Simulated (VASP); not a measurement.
# Cr3Ga (Pm-3n) in VASP: single point with r2SCAN

Aim: the single point of Cr3Ga with r2SCAN.

Everything below comes from runs of VASP 6.6.1. Logs are shortened: lines on timing, memory, paths and dates and some standing lists are left out, and cuts for length are marked.

### Step 1. The cell of the first run

It takes space group Pm-3n (No. 223, cubic). The conventional cell has a = 4.659 Å, b = 4.659 Å, c = 4.659 Å, α = 90.00°, β = 90.00°, γ = 90.00°. Within 3.1 Å of Cr (site symmetry -4m2) lie 10 Cr at 2.33 to 2.85 Å and 4 Ga at 2.60 Å. Ga (site symmetry m-3) has 12 Cr at 2.60 Å within 3.4 Å.

### Step 2. Single point, r2SCAN

POSCAR

```
Cr3Ga
1.0
    4.6592140000      0.0000000000      0.0000000000
    0.0000000000      4.6592140000      0.0000000000
    0.0000000000      0.0000000000      4.6592140000
Cr Ga
6 2
Direct
    0.2500000000      0.0000000000      0.5000000000
    0.5000000000      0.7500000000      0.0000000000
    0.7500000000      0.0000000000      0.5000000000
    0.5000000000      0.2500000000      0.0000000000
    0.0000000000      0.5000000000      0.7500000000
    0.0000000000      0.5000000000      0.2500000000
    0.0000000000      0.0000000000      0.0000000000
    0.5000000000      0.5000000000      0.5000000000
```

INCAR.step1

```
SYSTEM = Cr3Ga
PREC = Accurate
ENCUT = 520
ISMEAR = -1
SIGMA = 0.1
LREAL = .FALSE.
LASPH = .TRUE.
NELM = 60
NBANDS = 59
GGA = PE
ALGO = Normal
EDIFF = 1E-4
LWAVE = .TRUE.
LCHARG = .FALSE.
```

INCAR.step2

```
SYSTEM = Cr3Ga
PREC = Accurate
ENCUT = 520
EDIFF = 1E-6
ISMEAR = -1
SIGMA = 0.1
LREAL = .FALSE.
LASPH = .TRUE.
NELM = 60
ALGO = Normal
ISIF = 2
LWAVE = .FALSE.
LCHARG = .TRUE.
METAGGA = R2SCAN
LMIXTAU = .TRUE.
LELF = .TRUE.
LVHAR = .TRUE.
NBANDS = 59
ISTART = 1
```

KPOINTS

```
Automatic mesh
0
G
  7 7 7
  0 0 0
```

Potentials or basis: VASP PAW PBE potentials, release 64 (Cr_pv, Ga_d).

Started as:

```sh
cat potpaw_PBE.64/Cr_pv/POTCAR potpaw_PBE.64/Ga_d/POTCAR > POTCAR
cp INCAR.step1 INCAR
mpirun -np 1 vasp_std > vasp.out
cp INCAR.step2 INCAR
mpirun -np 1 vasp_std > vasp.out
```

OUTCAR:

```text
SYSTEM = Cr3Ga
   PREC = Accurate
   ENCUT = 520
   EDIFF = 1E-6
   ISMEAR = -1
   LREAL = .FALSE.
   LASPH = .TRUE.
   NELM = 60
   ISIF = 2
   METAGGA = R2SCAN
   ISTART = 1

 ion  position               nearest neighbor table
   1  0.250  0.000  0.500-   3 2.33   3 2.33   8 2.60   7 2.60   8 2.60   7 2.60   4 2.85   2 2.85
                             4 2.85   5 2.85   5 2.85   6 2.85   6 2.85   2 2.85
   2  0.500  0.750  0.000-   4 2.33   4 2.33   8 2.60   8 2.60   7 2.60   7 2.60   1 2.85   1 2.85
                             3 2.85   5 2.85   6 2.85   5 2.85   6 2.85   3 2.85
   3  0.750  0.000  0.500-   1 2.33   1 2.33   8 2.60   7 2.60   8 2.60   7 2.60   4 2.85   2 2.85
                             4 2.85   5 2.85   5 2.85   6 2.85   6 2.85   2 2.85
   4  0.500  0.250  0.000-   2 2.33   2 2.33   8 2.60   8 2.60   7 2.60   7 2.60   3 2.85   1 2.85
                             3 2.85   5 2.85   6 2.85   5 2.85   6 2.85   1 2.85
   5  0.000  0.500  0.750-   6 2.33   6 2.33   8 2.60   7 2.60   7 2.60   8 2.60   3 2.85   4 2.85
                             1 2.85   3 2.85   1 2.85   2 2.85   4 2.85   2 2.85
   6  0.000  0.500  0.250-   5 2.33   5 2.33   8 2.60   7 2.60   7 2.60   8 2.60   3 2.85   4 2.85
                             1 2.85   3 2.85   1 2.85   2 2.85   4 2.85   2 2.85
   7  0.000  0.000  0.000-   1 2.60   2 2.60   3 2.60   4 2.60   5 2.60   6 2.60   1 2.60   3 2.60
                             5 2.60   6 2.60   2 2.60   4 2.60
   8  0.500  0.500  0.500-   1 2.60   2 2.60   3 2.60   4 2.60   5 2.60   6 2.60   2 2.60   4 2.60
                             1 2.60   3 2.60   5 2.60   6 2.60

  LATTYP: Found a simple cubic cell.
 ALAT       =     4.6592140000

  Lattice vectors:

 A1 = (   4.6592140000,   0.0000000000,   0.0000000000)
 A2 = (   0.0000000000,   4.6592140000,   0.0000000000)
 A3 = (   0.0000000000,   0.0000000000,   4.6592140000)

Analysis of symmetry for initial positions (statically):
=====================================================================
 Subroutine PRICEL returns:
 Original cell was already a primitive cell.

 Routine SETGRP: Setting up the symmetry group for a
 simple cubic supercell.

 Subroutine GETGRP returns: Found 48 space group operations
 (whereof 24 operations were pure point group operations)
 out of a pool of 48 trial point group operations.

The static configuration has the point symmetry T_h .
 The point group associated with its full space group is O_h .

Analysis of symmetry for dynamics (positions and initial velocities):
=====================================================================
 Subroutine PRICEL returns:
 Original cell was already a primitive cell.

 Routine SETGRP: Setting up the symmetry group for a
 simple cubic supercell.

 Subroutine GETGRP returns: Found 48 space group operations
 (whereof 24 operations were pure point group operations)
 out of a pool of 48 trial point group operations.

The dynamic configuration has the point symmetry T_h .
 The point group associated with its full space group is O_h .

 Subroutine INISYM returns: Found 48 space group operations
 (whereof 24 operations are pure point group operations),
 and found     1 'primitive' translations

----------------------------------------------------------------------------------------

                                     Primitive cell

  volume of cell :     101.1435

  direct lattice vectors                    reciprocal lattice vectors
     4.659214000  0.000000000  0.000000000     0.214628476  0.000000000  0.000000000
     0.000000000  4.659214000  0.000000000     0.000000000  0.214628476  0.000000000
     0.000000000  0.000000000  4.659214000     0.000000000  0.000000000  0.214628476

  length of vectors
     4.659214000  4.659214000  4.659214000     0.214628476  0.214628476  0.214628476

  position of ions in fractional coordinates (direct lattice)
     0.250000000  0.000000000  0.500000000
     0.500000000  0.750000000  0.000000000
     0.750000000  0.000000000  0.500000000
     0.500000000  0.250000000  0.000000000
     0.000000000  0.500000000  0.750000000
     0.000000000  0.500000000  0.250000000
     0.000000000  0.000000000  0.000000000
     0.500000000  0.500000000  0.500000000

  ion indices of the primitive-cell ions
   primitive index   ion index
                 1           1
                 2           2
                 3           3
                 4           4
                 5           5
                 6           6
                 7           7
                 8           8

----------------------------------------------------------------------------------------

 KPOINTS: Automatic mesh

Automatic generation of k-mesh.
 Grid dimensions read from file:
 generate k-points for:    7    7    7

 Generating k-lattice:

  Cartesian coordinates                     Fractional coordinates (reciprocal lattice)
     0.030661211  0.000000000  0.000000000     0.142857143  0.000000000  0.000000000
     0.000000000  0.030661211  0.000000000     0.000000000  0.142857143  0.000000000
     0.000000000  0.000000000  0.030661211     0.000000000  0.000000000  0.142857143

  Length of vectors
     0.030661211  0.030661211  0.030661211

  Shift w.r.t. Gamma in fractional coordinates (k-lattice)
     0.000000000  0.000000000  0.000000000

 Subroutine IBZKPT returns following result:
 ===========================================

 Found     20 irreducible k-points:

 Following reciprocal coordinates:
            Coordinates               Weight
  0.000000  0.000000  0.000000      1.000000
  0.142857  0.000000  0.000000      6.000000
  0.285714  0.000000  0.000000      6.000000
  0.428571  0.000000  0.000000      6.000000
  0.142857  0.142857  0.000000     12.000000
  0.285714  0.142857  0.000000     24.000000
[... 12 lines left out ...]
  0.428571  0.428571  0.285714     24.000000
  0.428571  0.428571  0.428571      8.000000
   k-points           NKPTS =     20   k-points in BZ     NKDIM =     20   number of bands    NBANDS=     59
   number of dos      NEDOS =    301   number of ions     NIONS =      8
   total plane-waves  NPLWV =  46656
   dimension x,y,z NGX =    36 NGY =   36 NGZ =   36
   dimension x,y,z NGXF=    72 NGYF=   72 NGZF=   72
   ions per type =               6   2
   NGX,Y,Z   is equivalent  to a cutoff of  12.85, 12.85, 12.85 a.u.
   NGXF,Y,Z  is equivalent  to a cutoff of  25.69, 25.69, 25.69 a.u.
 SYSTEM =  Cr3Ga
   PREC   = accura    normal or accurate (medium, high low for compatibility)
   ISTART =      1    job   : 0-new  1-cont  2-samecut
   ICHARG =      0    charge: 1-file 2-atom 10-const
   ISPIN  =      1    spin polarized calculation?
   LNONCOLLINEAR =      F non collinear calculations
   LSORBIT =      F    spin-orbit coupling
   LASPH  =      T    aspherical Exc in radial PAW
   ENCUT  =  520.0 eV  38.22 Ry    6.18 a.u.   8.66  8.66  8.66*2*pi/ulx,y,z
   NELM   =     60;   NELMIN=  2; NELMDL=  0     # of ELM steps
   EDIFF  = 0.1E-05   stopping-criterion for ELM
   LREAL  =      F    real-space projection
   EDIFFG = 0.1E-04   stopping-criterion for IOM
   NSW    =      0    number of steps for IOM
   IBRION =     -1    ionic relax: 0-MD 1-quasi-New 2-CG
   NFREE  =      0    steps in history (QN), initial steepest desc. (CG)
   ISIF   =      2    stress and relaxation
   ISYM   =      2    0-nonsym 1-usesym 2-fastsym
   POTIM  = 0.5000    time-step for ionic-motion
   TEBEG  =    0.0;   TEEND  =   0.0 temperature during run
   PSTRESS=    0.0 pullay stress
   NELECT =      98.0000    total number of electrons
   NUPDOWN=      -1.0000    fix difference up-down
   EMIN   =  10.00;   EMAX   =-10.00  energy-range for DOS
   EFERMI =   0.00;   METHOD = LEGACY
   ISMEAR =    -1;   SIGMA  =   0.10  broadening in eV -4-tet -1-fermi 0-gaus
   EFERMI_NEDOS =   21; number of points for ismear=-14 and -15
   IALGO  =     38    algorithm
   IMIX   =      4    mixing-type and parameters
     AMIX     =   0.40;   BMIX     =  1.00
     AMIX_MAG =   1.60;   BMIX_MAG =  1.00
  volume/ion in A,a.u.               =      12.64        85.32
  Fermi-wavevector in a.u.,A,eV,Ry     =   1.619960  3.061280 35.705351  2.624269
  Thomas-Fermi vector in A             =   2.713976
   LORBIT       =      0    0 simple, 1 ext, 2 COOP (PROOUT), +10 PAW based schemes
   METAGGA = R2SCAN    functional components
   LHFCALC =     F    Hartree Fock is set to
   AEXX    =    0.0000 exact exchange contribution
   IVDW    =     0    specifies the selected vdW correction
   LEPSILON=     F    determine dielectric tensor
   LRPA    =     F    only Hartree local field effects (RPA)
 non-spin polarized calculation
  energy-cutoff  :      520.00
  volume of cell :      101.14
 maximum number of plane-waves:      2777
 NGX is ok and might be reduce to    36
   NGX = 17   NGY = 17   NGZ = 17

 number of electron      97.9999950 magnetization

 Free energy of the ion-electron system (eV)
  ---------------------------------------------------
  ext. energy  EPLUGINS =         0.00000000
  ---------------------------------------------------
  free energy    TOTEN  =      -111.89988980 eV

  energy without entropy =     -111.70959216  energy(sigma->0) =     -111.80474098

 E-fermi :   9.4659     XC(G=0): -14.4382

 val. band max:        9.4536146740   @ k =   0.4286   0.4286   0.1429
 cond. band min:       9.4889977490   @ k =   0.4286   0.2857   0.0000
 fundamental gap:      0.0353830750
 Fermi energy:         9.4659212359

 k-point     1 :       0.0000    0.0000    0.0000
  band No.  band energies     occupation
      1     -35.8067      2.00000
      2     -35.8067      2.00000
      3     -35.7193      2.00000
      4     -35.3211      2.00000
      5     -35.3211      2.00000
      6     -35.3211      2.00000
[... 51 lines left out ...]
     58      11.2338      0.00000
     59      11.2338      0.00000

 k-point     2 :       0.1429    0.0000    0.0000
  band No.  band energies     occupation
      1     -35.8049      2.00000
      2     -35.7826      2.00000
      3     -35.6979      2.00000
      4     -35.3194      2.00000
      5     -35.3194      2.00000
      6     -35.3093      2.00000
[... 1112 lines left out ...]
      3     -35.3921      2.00000
      4     -35.2746      2.00000
      5     -35.2745      2.00000
      6     -35.2180      2.00000
[... 51 lines left out ...]
     58      10.5872      0.00003
     59      10.8352      0.00000

------------------------ aborting loop because EDIFF is reached ----------------------------------------

  FORCE on cell =-STRESS in cart. coord.  units (eV):
  Direction    XX          YY          ZZ          XY          YZ          ZX
  --------------------------------------------------------------------------------------
  -------------------------------------------------------------------------------------
  Total       -8.4937037     -8.4937037     -8.4937037      0.0000000      0.0000000     -0.0000000
  in kB     -134.5456666   -134.5456666   -134.5456666      0.0000000      0.0000000     -0.0000000
  external PRESSURE =    -134.5456666 kB  Pullay stress =       0.0000000 kB

 VOLUME and BASIS-vectors are now :
 -----------------------------------------------------------------------------
  energy-cutoff  :      520.00
  volume of cell :      101.14
      direct lattice vectors                 reciprocal lattice vectors
     4.659214000  0.000000000  0.000000000     0.214628476  0.000000000  0.000000000
     0.000000000  4.659214000  0.000000000     0.000000000  0.214628476  0.000000000
     0.000000000  0.000000000  4.659214000     0.000000000  0.000000000  0.214628476

 POSITION                                       TOTAL-FORCE (eV/Angst)
 -----------------------------------------------------------------------------------
      1.16480      0.00000      2.32961         0.000000      0.000000     -0.000000
      2.32961      3.49441      0.00000         0.000000     -0.000000     -0.000000
      3.49441      0.00000      2.32961        -0.000000      0.000000      0.000000
      2.32961      1.16480      0.00000         0.000000     -0.000000      0.000000
      0.00000      2.32961      3.49441        -0.000000     -0.000000      0.000000
      0.00000      2.32961      1.16480         0.000000      0.000000     -0.000000
      0.00000      0.00000      0.00000        -0.000000     -0.000000     -0.000000
      2.32961      2.32961      2.32961        -0.000000     -0.000000     -0.000000
 -----------------------------------------------------------------------------------
    total drift:                                0.000000      0.000000     -0.000000

  FREE ENERGIE OF THE ION-ELECTRON SYSTEM (eV)
  ---------------------------------------------------
  free  energy   TOTEN  =      -111.8998898025 eV

  energy  without entropy=     -111.7095921569  energy(sigma->0) =     -111.80474098
```

Run time: 13 min. Hardware: 1 thread of AMD EPYC 7R43 (Zen 3), shared host; peak memory 0.23 GiB.

Results:

| Item | Value |
| --- | --- |
| Free energy | -111.8999 eV |
| Pressure | -13.5 GPa |
| Band gap on the k mesh | zero (bands 49 and 50 overlap by 1.38 eV) |

Caveat: the cell stands under tension; the PAW data sets were made with another functional, which shifts forces and pressure a little; the run has no spin polarisation.
